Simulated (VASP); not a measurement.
# BaSi2: how cutoff and mesh change the relaxed cell, part 2 of 2

Aim: test the relaxed volume of BaSi2 against cutoff and mesh. The starting structure is a measured crystal structure from the Crystallography Open Database. The first relaxation on each setting starts from this cell expanded by 3 % in volume.

VASP 6.6.1.

Results so far: reference 24.66 Å³ an atom; a cutoff of 250 eV 24.60 Å³ an atom; a 6×6×4 mesh 24.67 Å³ an atom.

## 5. Relaxation with a cutoff of 600 eV

Level of this step: PBEsol; plane waves and PAW (Ba_sv, Si) (VASP).

Against step 2 the input has ENCUT = 600. This run starts from the cell of an earlier relaxation, which isn't shown; the restart sets up the plane waves anew.

File INCAR:

```
SYSTEM = BaSi2
PREC = Accurate
ENCUT = 600
EDIFF = 1E-06
NELM = 100
ISMEAR = 1
SIGMA = 0.15
LREAL = .FALSE.
ALGO = Normal
GGA = PS
NBANDS = 15
LORBIT = 11
LWAVE = .FALSE.
LCHARG = .FALSE.
KPAR = 2
IBRION = 2
NSW = 50
ISIF = 3
EDIFFG = -0.004
```

File POSCAR:

```
BaSi2
1.0
    4.0453974162      0.0000000000      0.0000000000
   -2.0226987081      3.5034169308      0.0000000000
    0.0000000000      0.0000000000      5.2199805906
Ba Si
1 2
Direct
    0.0000000000      0.0000000000      0.0000000000
    0.6666666667      0.3333333333      0.5567660338
    0.3333333333      0.6666666667      0.4432339662
```

File KPOINTS:

```
Automatic mesh
0
Gamma
10 10 8
0 0 0
```

PAW data sets: Ba_sv and Si (PBE family, release 64).

Command:

```console
mpirun -np 2 vasp_std
```

The log of the run:

```text
[... set-up lines as in an earlier step ...]
 entering main loop
       N       E                     dE             d eps       ncg     rms          rms(c)
DAV:   1     0.763544554898E+02    0.76354E+02   -0.83223E+03  2820   0.116E+03
DAV:   2    -0.102645721416E+02   -0.86619E+02   -0.82054E+02  3771   0.174E+02
DAV:   3    -0.149233579779E+02   -0.46588E+01   -0.45776E+01  4097   0.396E+01
DAV:   4    -0.150140620348E+02   -0.90704E-01   -0.90681E-01  3567   0.567E+00
[...]
DAV:   9    -0.148551331049E+02    0.70375E-05   -0.22887E-04  3818   0.100E-01    0.664E-02
DAV:  10    -0.148551412341E+02   -0.81292E-05   -0.15002E-05  3620   0.263E-02    0.189E-02
DAV:  11    -0.148551408346E+02    0.39944E-06   -0.69685E-06  3814   0.125E-02
   1 F= -.14855141E+02 E0= -.14854915E+02  d E =-.148551E+02
[...]
reached required accuracy - stopping structural energy minimisation
```

Run time: 16 s. Hardware: 2 MPI ranks of Intel Xeon 6975P-C (Granite Rapids), shared host; peak memory 0.56 GiB.

OUTCAR, selected parts (step 5):

```text
  Total        0.0014736      0.0014736     -0.0070235      0.0000000      0.0000000      0.0000000
  in kB        0.0319140      0.0319140     -0.1521035      0.0000000      0.0000000      0.0000000
  external PRESSURE =      -0.0294252 kB  Pullay stress =       0.0000000 kB

 POSITION                                       TOTAL-FORCE (eV/Angst)
 -----------------------------------------------------------------------------------
      0.00000      0.00000      0.00000        -0.000000      0.000000      0.000000
      2.02270      1.16781      2.90631        -0.000000      0.000000     -0.003574
     -0.00000      2.33561      2.31367         0.000000     -0.000000      0.003574
 -----------------------------------------------------------------------------------
    total drift:                                0.000000     -0.000000      0.000000

  FREE ENERGIE OF THE ION-ELECTRON SYSTEM (eV)
  ---------------------------------------------------
  free  energy   TOTEN  =       -14.8551408346 eV

  energy  without entropy=      -14.8544622184  energy(sigma->0) =      -14.85491463

[... 2 parts as in an earlier step ...]

[... 2 further parts left out ...]
[key lines of the parts left out:]
E-fermi :   5.2577
```

With a cutoff of 600 eV the cell ends at 24.660 Å³ an atom, +0.01 % from the reference.

## 6. Relaxation with a 14×14×10 mesh

Against step 2 the input has a 14×14×10 mesh. This run starts from the cell of an earlier relaxation, which isn't shown; the restart sets up the plane waves anew.

INCAR: that of step 5 with these lines changed.

```diff
@@ -2,3 +2,3 @@
 PREC = Accurate
-ENCUT = 600
+ENCUT = 450
 EDIFF = 1E-06
```

File POSCAR:

```
BaSi2
1.0
    4.0448785691      0.0000000000      0.0000000000
   -2.0224392845      3.5029675960      0.0000000000
    0.0000000000      0.0000000000      5.2275722365
Ba Si
1 2
Direct
    0.0000000000      0.0000000000      0.0000000000
    0.6666666667      0.3333333333      0.5584337943
    0.3333333333      0.6666666667      0.4415662057
```

File KPOINTS:

```
Automatic mesh
0
Gamma
14 14 10
0 0 0
```

Command:

```console
mpirun -np 2 vasp_std
```

The log of the run:

```text
[... set-up lines as in an earlier step ...]
 entering main loop
       N       E                     dE             d eps       ncg     rms          rms(c)
DAV:   1     0.637411185224E+02    0.63741E+02   -0.70120E+03  6240   0.922E+02
DAV:   2    -0.113453608054E+02   -0.75086E+02   -0.71718E+02  8420   0.159E+02
DAV:   3    -0.149556085803E+02   -0.36102E+01   -0.35907E+01  8847   0.347E+01
DAV:   4    -0.150220453514E+02   -0.66437E-01   -0.66417E-01  8107   0.490E+00
[...]
DAV:   9    -0.148609546545E+02   -0.28760E-05   -0.20583E-04  8386   0.955E-02    0.588E-02
DAV:  10    -0.148609609840E+02   -0.63295E-05   -0.12007E-05  8870   0.204E-02    0.189E-02
DAV:  11    -0.148609612804E+02   -0.29638E-06   -0.33357E-06  7965   0.948E-03
   1 F= -.14860961E+02 E0= -.14861599E+02  d E =-.148610E+02
[...]
reached required accuracy - stopping structural energy minimisation
```

Wall time 25 s (2 MPI ranks); peak memory 0.6 GiB; 48 s of CPU time.

Parts of OUTCAR (step 6):

```text
  Total        0.0018500      0.0018500     -0.0074663      0.0000000      0.0000000      0.0000000
  in kB        0.0400158      0.0400158     -0.1615000      0.0000000      0.0000000      0.0000000
  external PRESSURE =      -0.0271562 kB  Pullay stress =       0.0000000 kB

 POSITION                                       TOTAL-FORCE (eV/Angst)
 -----------------------------------------------------------------------------------
      0.00000      0.00000      0.00000         0.000000      0.000000      0.000000
      2.02244      1.16766      2.91925        -0.000000      0.000000     -0.003761
     -0.00000      2.33531      2.30832        -0.000000     -0.000000      0.003761
 -----------------------------------------------------------------------------------
    total drift:                                0.000000     -0.000000     -0.000000

  FREE ENERGIE OF THE ION-ELECTRON SYSTEM (eV)
  ---------------------------------------------------
  free  energy   TOTEN  =       -14.8609612804 eV

  energy  without entropy=      -14.8628742551  energy(sigma->0) =      -14.86159894

[... 1 part as in an earlier step ...]

[... 3 further parts left out ...]
[key lines of the parts left out:]
E-fermi :   5.2334
```

With a 14×14×10 mesh the cell ends at 24.690 Å³ an atom, +0.13 % from the reference.

## 7. All runs side by side

| run | volume (Å³/atom) | change (%) | pressure left (GPa) | core minutes |
| --- | --- | --- | --- | --- |
| reference | 24.658 | - | 0.0 | 2.89 |
| a cutoff of 250 eV | 24.599 | -0.24 | 0.01 | 1.52 |
| a 6×6×4 mesh | 24.672 | 0.06 | 0.02 | 1.03 |
| a cutoff of 600 eV | 24.66 | 0.01 | 0.0 | 4.8 |
| a 14×14×10 mesh | 24.69 | 0.13 | 0.0 | 5.43 |

Core minutes are wall time times ranks, summed over the relaxations behind a row (those for a bulk modulus apart), on shared hosts.

## 8. Results

- volume of the reference: 24.66 Å³/atom
- volume against the reference, a cutoff of 250 eV: -0.24 %
- volume against the reference, a 6×6×4 mesh: +0.06 %
- volume against the reference, a cutoff of 600 eV: +0.01 %
- volume against the reference, a 14×14×10 mesh: +0.13 %

In words: The volume moves most with a cutoff of 250 eV: -0.24 % against the reference (450 eV, 10×10×8 mesh). On finer settings it changes by +0.01 % with a cutoff of 600 eV and +0.13 % with a 14×14×10 mesh. The axes move most with a 6×6×4 mesh: a by +0.5 % and c by -0.9 %, which partly cancels in the volume. A cell that shrinks at the lower cutoff is the usual mark of Pulay stress, the error that a plane-wave basis makes when it is kept while the volume changes. Further runs on this material are not shown.

[Lines on the potential files, build, host, timing and source positions are cut from VASP's logs without a mark.]

[Logs are printed without paths, hosts, clocks, repeated set-up lines and the standing remarks that a program may print on its own settings, such as how far it seeks lower states.]

[Hosts, paths, dates, database ids (printed as entryN), source tags and the programs' standing remarks are cut or masked in the printed files.]
